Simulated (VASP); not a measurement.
# CuBiP2Se6 (P-31c) in VASP: electric field gradients with r2SCAN

Aim: the electric field gradients of CuBiP2Se6 with r2SCAN.

Program: VASP 6.6.1. These are calculated values, not measurements. Logs are shortened: lines on timing, memory, paths and dates and some standing lists are left out, and cuts for length are marked.

## (1) The cell of the first run

Symmetry: P-31c, No. 163, trigonal system. Conventional cell: a = 6.541 Å, b = 6.541 Å, c = 13.263 Å, α = 90.00°, β = 90.00°, γ = 120.00°. Cu (site symmetry 32) has 6 Se at 2.67 Å within 3.5 Å. Bi (site symmetry 32) has 6 Se at 2.97 Å and 3 Cu at 3.78 Å within 3.9 Å. P (site symmetry 3) has 3 Se at 2.22 Å and 1 P at 2.28 Å within 2.9 Å. Se (site symmetry 1) has 1 P at 2.22 Å and 1 Cu at 2.67 Å within 2.9 Å.

## (2) Electric field gradients, r2SCAN

File POSCAR:

```
CuBiP2Se6
1.0
    6.5410000000      0.0000000000      0.0000000000
   -3.2705000000      5.6646721662      0.0000000000
    0.0000000000      0.0000000000     13.2630000000
Cu Bi P Se
2 2 4 12
Direct
    0.0000000000      0.0000000000      0.7500000000
    0.0000000000      0.0000000000      0.2500000000
    0.3333333333      0.6666666667      0.7500000000
    0.6666666667      0.3333333333      0.2500000000
    0.6666666667      0.3333333333      0.6640130714
    0.6666666667      0.3333333333      0.8359869286
    0.3333333333      0.6666666667      0.3359869286
    0.3333333333      0.6666666667      0.1640130714
    0.3226925806      0.2940360979      0.6188408103
    0.7059639021      0.0286564827      0.6188408103
    0.9713435173      0.6773074194      0.6188408103
    0.7059639021      0.6773074194      0.8811591897
    0.9713435173      0.2940360979      0.8811591897
    0.3226925806      0.0286564827      0.8811591897
    0.6773074194      0.7059639021      0.3811591897
    0.2940360979      0.9713435173      0.3811591897
    0.0286564827      0.3226925806      0.3811591897
    0.2940360979      0.3226925806      0.1188408103
    0.0286564827      0.7059639021      0.1188408103
    0.6773074194      0.9713435173      0.1188408103
```

File INCAR.step1:

```
SYSTEM = CuBiP2Se6
ALGO = Normal
EDIFF = 1E-4
ENCUT = 520
GGA = PE
ISMEAR = -1
LASPH = .True.
LCHARG = .False.
LREAL = Auto
LWAVE = .True.
NBANDS = 88
NELM = 100
PREC = Accurate
SIGMA = 0.02
```

File INCAR.step2:

```
SYSTEM = CuBiP2Se6
ALGO = Normal
EDIFF = 1E-8
ENCUT = 520
ISIF = 2
ISMEAR = -1
ISTART = 1
LASPH = .True.
LCHARG = .False.
LEFG = .True.
LMIXTAU = .True.
LREAL = Auto
LWAVE = .False.
METAGGA = R2SCAN
NBANDS = 88
NELM = 100
PREC = Accurate
SIGMA = 0.02
```

File KPOINTS:

```
k-points
0
Gamma
  5 5 2
  0 0 0
```

Potentials or basis: VASP PAW PBE potentials, release 64 (Cu, Bi_d, P, Se).

Started as:

```sh
$ cat potpaw_PBE.64/Cu/POTCAR potpaw_PBE.64/Bi_d/POTCAR potpaw_PBE.64/P/POTCAR potpaw_PBE.64/Se/POTCAR > POTCAR
$ cp INCAR.step1 INCAR
$ mpirun -np 1 vasp_std > vasp.out
$ cp INCAR.step2 INCAR
$ mpirun -np 1 vasp_std > vasp.out
```

OUTCAR:

```text
SYSTEM = CuBiP2Se6
   EDIFF = 1E-8
   ENCUT = 520
   ISIF = 2
   ISMEAR = -1
   ISTART = 1
   LASPH = .True.
   LREAL = Auto
   METAGGA = R2SCAN
   NELM = 100
   PREC = Accurate

 ion  position               nearest neighbor table
   1  0.000  0.000  0.750-  14 2.67  10 2.67  13 2.67   9 2.67  11 2.67  12 2.67
   2  0.000  0.000  0.250-  20 2.67  16 2.67  19 2.67  15 2.67  17 2.67  18 2.67
   3  0.333  0.667  0.750-  11 2.97  14 2.97  10 2.97  13 2.97  12 2.97   9 2.97
   4  0.667  0.333  0.250-  17 2.97  20 2.97  16 2.97  19 2.97  18 2.97  15 2.97
   5  0.667  0.333  0.664-  10 2.22  11 2.22   9 2.22   6 2.28
   6  0.667  0.333  0.836-  13 2.22  14 2.22  12 2.22   5 2.28
   7  0.333  0.667  0.336-  16 2.22  17 2.22  15 2.22   8 2.28
   8  0.333  0.667  0.164-  19 2.22  20 2.22  18 2.22   7 2.28
   9  0.323  0.294  0.619-   5 2.22   1 2.67   3 2.97
  10  0.706  0.029  0.619-   5 2.22   1 2.67   3 2.97
  11  0.971  0.677  0.619-   5 2.22   1 2.67   3 2.97
  12  0.706  0.677  0.881-   6 2.22   1 2.67   3 2.97
  13  0.971  0.294  0.881-   6 2.22   1 2.67   3 2.97
  14  0.323  0.029  0.881-   6 2.22   1 2.67   3 2.97
  15  0.677  0.706  0.381-   7 2.22   2 2.67   4 2.97
  16  0.294  0.971  0.381-   7 2.22   2 2.67   4 2.97
  17  0.029  0.323  0.381-   7 2.22   2 2.67   4 2.97
  18  0.294  0.323  0.119-   8 2.22   2 2.67   4 2.97
  19  0.029  0.706  0.119-   8 2.22   2 2.67   4 2.97
  20  0.677  0.971  0.119-   8 2.22   2 2.67   4 2.97

  LATTYP: Found a hexagonal cell.
 ALAT       =     6.5410000000
 C/A-ratio  =     2.0276716098

  Lattice vectors:

 A1 = (   6.5410000000,   0.0000000000,   0.0000000000)
 A2 = (  -3.2705000000,   5.6646721662,   0.0000000000)
 A3 = (   0.0000000000,   0.0000000000,  13.2630000000)

Analysis of symmetry for initial positions (statically):
=====================================================================
 Subroutine PRICEL returns:
 Original cell was already a primitive cell.

 Routine SETGRP: Setting up the symmetry group for a
 hexagonal supercell.

 Subroutine GETGRP returns: Found 12 space group operations
 (whereof  6 operations were pure point group operations)
 out of a pool of 24 trial point group operations.

The static configuration has the point symmetry S_6 .
 The point group associated with its full space group is D_3d.

Analysis of symmetry for dynamics (positions and initial velocities):
=====================================================================
 Subroutine PRICEL returns:
 Original cell was already a primitive cell.

 Routine SETGRP: Setting up the symmetry group for a
 hexagonal supercell.

 Subroutine GETGRP returns: Found 12 space group operations
 (whereof  6 operations were pure point group operations)
 out of a pool of 24 trial point group operations.

The dynamic configuration has the point symmetry S_6 .
 The point group associated with its full space group is D_3d.

 Subroutine INISYM returns: Found 12 space group operations
 (whereof  6 operations are pure point group operations),
 and found     1 'primitive' translations

----------------------------------------------------------------------------------------

                                     Primitive cell

  volume of cell :     491.4289

  direct lattice vectors                    reciprocal lattice vectors
     6.541000000  0.000000000  0.000000000     0.152881822  0.088266361  0.000000000
    -3.270500000  5.664672166  0.000000000     0.000000000  0.176532723  0.000000000
     0.000000000  0.000000000 13.263000000     0.000000000  0.000000000  0.075397723

  length of vectors
     6.541000000  6.541000000 13.263000000     0.176532723  0.176532723  0.075397723

  position of ions in fractional coordinates (direct lattice)
     0.000000000  0.000000000  0.750000000
     0.000000000  0.000000000  0.250000000
     0.333333333  0.666666667  0.750000000
     0.666666667  0.333333333  0.250000000
     0.666666667  0.333333333  0.664013071
     0.666666667  0.333333333  0.835986929
[... 12 lines left out ...]
     0.028656483  0.705963902  0.118840810
     0.677307419  0.971343517  0.118840810

  ion indices of the primitive-cell ions
[... 61 lines left out ...]
   number of dos      NEDOS =    301   number of ions     NIONS =     20
   total plane-waves  NPLWV = 250000
   dimension x,y,z NGX =    50 NGY =   50 NGZ =  100
   dimension x,y,z NGXF=   100 NGYF=  100 NGZF=  200
   ions per type =               2   2   4  12
   NGX,Y,Z   is equivalent  to a cutoff of  12.71, 12.71, 12.53 a.u.
   NGXF,Y,Z  is equivalent  to a cutoff of  25.42, 25.42, 25.07 a.u.
 SYSTEM =  CuBiP2Se6
   PREC   = accura    normal or accurate (medium, high low for compatibility)
   ISTART =      1    job   : 0-new  1-cont  2-samecut
   ICHARG =      0    charge: 1-file 2-atom 10-const
   ISPIN  =      1    spin polarized calculation?
   LNONCOLLINEAR =      F non collinear calculations
   LSORBIT =      F    spin-orbit coupling
   LASPH  =      T    aspherical Exc in radial PAW
   ENCUT  =  520.0 eV  38.22 Ry    6.18 a.u.  12.16 12.16 24.66*2*pi/ulx,y,z
   NELM   =    100;   NELMIN=  2; NELMDL=  0     # of ELM steps
   EDIFF  = 0.1E-07   stopping-criterion for ELM
   LREAL  =      T    real-space projection
   EDIFFG = 0.1E-06   stopping-criterion for IOM
   NSW    =      0    number of steps for IOM
   IBRION =     -1    ionic relax: 0-MD 1-quasi-New 2-CG
   NFREE  =      0    steps in history (QN), initial steepest desc. (CG)
   ISIF   =      2    stress and relaxation
   ISYM   =      2    0-nonsym 1-usesym 2-fastsym
   POTIM  = 0.5000    time-step for ionic-motion
   TEBEG  =    0.0;   TEEND  =   0.0 temperature during run
   PSTRESS=    0.0 pullay stress
   NELECT =     144.0000    total number of electrons
   NUPDOWN=      -1.0000    fix difference up-down
   EMIN   =  10.00;   EMAX   =-10.00  energy-range for DOS
   EFERMI =   0.00;   METHOD = LEGACY
   ISMEAR =    -1;   SIGMA  =   0.02  broadening in eV -4-tet -1-fermi 0-gaus
   EFERMI_NEDOS =   21; number of points for ismear=-14 and -15
   IALGO  =     38    algorithm
   IMIX   =      4    mixing-type and parameters
     AMIX     =   0.40;   BMIX     =  1.00
     AMIX_MAG =   1.60;   BMIX_MAG =  1.00
  volume/ion in A,a.u.               =      24.57       165.82
  Fermi-wavevector in a.u.,A,eV,Ry     =   1.087365  2.054822 16.087026  1.182363
  Thomas-Fermi vector in A             =   2.223523
   LORBIT       =      0    0 simple, 1 ext, 2 COOP (PROOUT), +10 PAW based schemes
   METAGGA = R2SCAN    functional components
   LHFCALC =     F    Hartree Fock is set to
   AEXX    =    0.0000 exact exchange contribution
   IVDW    =     0    specifies the selected vdW correction
   LEPSILON=     F    determine dielectric tensor
   LRPA    =     F    only Hartree local field effects (RPA)
 non-spin polarized calculation
  energy-cutoff  :      520.00
  volume of cell :      491.43
 maximum number of plane-waves:     13256
 NGX is ok and might be reduce to    50
   NGX = 25   NGY = 25   NGZ = 49

 number of electron     143.9999990 magnetization

 Free energy of the ion-electron system (eV)
  ---------------------------------------------------
  ext. energy  EPLUGINS =         0.00000000
  ---------------------------------------------------
  free energy    TOTEN  =      -350.49000334 eV

  energy without entropy =     -350.49000334  energy(sigma->0) =     -350.49000334

 E-fermi :   4.5619     XC(G=0):  -9.7759

 val. band max:        4.1227882479   @ k =   0.2000   0.2000   0.5000
 cond. band min:       4.9728973193   @ k =   0.0000   0.0000   0.0000
 fundamental gap:      0.8501090714
 Fermi energy:         4.5618531670

 k-point     1 :       0.0000    0.0000    0.0000
  band No.  band energies     occupation
      1     -20.1748      2.00000
      2     -20.1748      2.00000
      3     -20.1748      2.00000
      4     -20.1748      2.00000
      5     -20.1624      2.00000
      6     -20.1624      2.00000
[... 859 lines left out ...]
     83       6.8375      0.00000
     84       7.1555      0.00000
 [bands above 84 left out]

------------------------ aborting loop because EDIFF is reached ----------------------------------------

  FORCE on cell =-STRESS in cart. coord.  units (eV):
  Direction    XX          YY          ZZ          XY          YZ          ZX
  --------------------------------------------------------------------------------------
  -------------------------------------------------------------------------------------
  Total       -0.5410113     -0.5410113      0.8675822      0.0000000     -0.0000000     -0.0000000
  in kB       -1.7638278     -1.7638278      2.8285283      0.0000000     -0.0000000     -0.0000000
  external PRESSURE =      -0.2330425 kB  Pullay stress =       0.0000000 kB

 VOLUME and BASIS-vectors are now :
 -----------------------------------------------------------------------------
  energy-cutoff  :      520.00
  volume of cell :      491.43
      direct lattice vectors                 reciprocal lattice vectors
     6.541000000  0.000000000  0.000000000     0.152881822  0.088266361  0.000000000
    -3.270500000  5.664672166  0.000000000     0.000000000  0.176532723  0.000000000
     0.000000000  0.000000000 13.263000000     0.000000000  0.000000000  0.075397723

 POSITION                                       TOTAL-FORCE (eV/Angst)
 -----------------------------------------------------------------------------------
      0.00000      0.00000      9.94725        -0.000000     -0.000000     -0.000000
      0.00000      0.00000      3.31575        -0.000000     -0.000000      0.000000
     -0.00000      3.77645      9.94725        -0.000000     -0.000000      0.000000
      3.27050      1.88822      3.31575        -0.000000     -0.000000     -0.000000
      3.27050      1.88822      8.80681        -0.000000     -0.000000     -0.042128
      3.27050      1.88822     11.08769        -0.000000     -0.000000      0.042128
[... 12 lines left out ...]
     -2.12141      3.99905      1.57619         0.292737     -0.084336      0.147372
      1.25349      5.50234      1.57619        -0.219406     -0.211350      0.147372
 -----------------------------------------------------------------------------------
    total drift:                                0.000000      0.000000      0.000000

  FREE ENERGIE OF THE ION-ELECTRON SYSTEM (eV)
  ---------------------------------------------------
  free  energy   TOTEN  =      -350.4900033410 eV

  energy  without entropy=     -350.4900033410  energy(sigma->0) =     -350.49000334

 Electric field gradients (V/A^2)
---------------------------------------------------------------------
 ion       V_xx      V_yy      V_zz      V_xy      V_xz      V_yz
---------------------------------------------------------------------
   1       4.512     4.503    -9.015    -0.007     0.000     0.000
   2       4.512     4.503    -9.015    -0.007     0.000     0.000
   3     -10.065   -10.065    20.129    -0.000    -0.000    -0.000
   4     -10.065   -10.065    20.129    -0.000    -0.000    -0.000
   5       2.322     2.322    -4.643     0.000    -0.000    -0.000
   6       2.322     2.322    -4.643     0.000    -0.000    -0.000
[... 12 lines left out ...]
  19     384.804  -197.512  -187.292   -41.949   115.465   -94.931
  20     -15.604   202.897  -187.293   273.125  -139.945   -52.530
---------------------------------------------------------------------

 Electric field gradients after diagonalization (V/A^2)
 (convention: |V_zz| > |V_xx| > |V_yy|)
----------------------------------------------------------------------
 ion       V_xx      V_yy      V_zz     asymmetry (V_yy - V_xx)/ V_zz
----------------------------------------------------------------------
   1       4.516     4.499    -9.015       0.002
   2       4.516     4.499    -9.015       0.002
   3     -10.065   -10.064    20.129       0.000
   4     -10.065   -10.064    20.129       0.000
   5       2.322     2.322    -4.643       0.000
   6       2.322     2.322    -4.643       0.000
[... 12 lines left out ...]
  19    -291.397  -121.699   413.096       0.411
  20    -291.397  -121.699   413.096       0.411
----------------------------------------------------------------------

           NMR quadrupolar parameters

 Cq : quadrupolar parameter    Cq=e*Q*V_zz/h
 eta: asymmetry parameters     (V_yy - V_xx)/ V_zz
 Q  : nuclear electric quadrupole moment in mb (millibarn)
----------------------------------------------------------------------
 ion       Cq(MHz)       eta       Q (mb)
----------------------------------------------------------------------
   1      -0.022       0.002       1.000
   2      -0.022       0.002       1.000
   3       0.049       0.000       1.000
   4       0.049       0.000       1.000
   5      -0.011       0.000       1.000
   6      -0.011       0.000       1.000
[... 12 lines left out ...]
  19       0.999       0.411       1.000
  20       0.999       0.411       1.000
----------------------------------------------------------------------
```

It took 66 min on 1 thread of AMD EPYC 7R43 (Zen 3), shared host; peak memory 0.74 GiB.

Results:

* Free energy: -350.4900 eV
* Pressure: 0.0 GPa
* Largest force: 0.338 eV/Å
* Band gap on the k mesh: 0.85 eV, indirect (least direct gap 0.87 eV)

Forces on the atoms (eV/Å):
```
Cu   0.000  0.000  0.000
Cu   0.000  0.000  0.000
Bi   0.000  0.000  0.000
Bi   0.000  0.000  0.000
P    0.000  0.000 -0.042
P    0.000  0.000  0.042
P    0.000  0.000  0.042
P    0.000  0.000 -0.042
Se   0.293  0.084  0.147
Se  -0.219  0.211  0.147
Se  -0.073 -0.296  0.147
Se   0.073 -0.296 -0.147
Se  -0.293  0.084 -0.147
Se   0.219  0.211 -0.147
Se  -0.293 -0.084 -0.147
Se   0.219 -0.211 -0.147
Se   0.073  0.296 -0.147
Se  -0.073  0.296  0.147
Se   0.293 -0.084  0.147
Se  -0.219 -0.211  0.147
```

Stress tensor (GPa, compression positive):
```
-0.18  0.00  0.00
 0.00 -0.18  0.00
 0.00  0.00  0.28
```

Levels at points of the mesh, in eV from the valence-band top:
| k point | band 68 | band 69 | band 70 | band 71 | band 72 | band 73 | band 74 | band 75 | band 76 | band 77 |
| --- | --- | --- | --- | --- | --- | --- | --- | --- | --- | --- |
| (0.00, 0.00, 0.00) | -0.48 | -0.30 | -0.30 | -0.02 | -0.02 | 0.85 | 1.23 | 1.85 | 1.85 | 1.92 |
| (0.00, 0.00, 0.50) | -0.87 | -0.17 | -0.17 | -0.17 | -0.17 | 1.08 | 1.08 | 1.92 | 1.92 | 2.07 |

Electric field gradients, principal values (V/Å²):
```
 atom     least    middle  greatest (by size)
 1 Cu     4.499     4.516              -9.015
 2 Cu     4.499     4.516              -9.015
 3 Bi   -10.064   -10.065              20.129
 4 Bi   -10.064   -10.065              20.129
  5 P     2.322     2.322              -4.643
  6 P     2.322     2.322              -4.643
  7 P     2.322     2.322              -4.643
  8 P     2.322     2.322              -4.643
 9 Se  -121.699  -291.397             413.096
10 Se  -121.699  -291.397             413.096
11 Se  -121.699  -291.397             413.096
12 Se  -121.699  -291.397             413.096
13 Se  -121.699  -291.397             413.096
14 Se  -121.699  -291.397             413.096
15 Se  -121.699  -291.397             413.096
16 Se  -121.699  -291.397             413.096
17 Se  -121.699  -291.397             413.096
18 Se  -121.699  -291.397             413.096
19 Se  -121.699  -291.397             413.096
20 Se  -121.699  -291.397             413.096
```

Caveat: without QUAD_EFG the Cq values of the log hold for a quadrupole moment of 1 mb, not for the nuclei; the PAW data sets were made with another functional, which shifts forces and pressure a little; spin-orbit coupling is left out, which moves the levels of the heavy elements. r2SCAN opens gaps a little over a GGA but as a rule still falls short of measured ones.
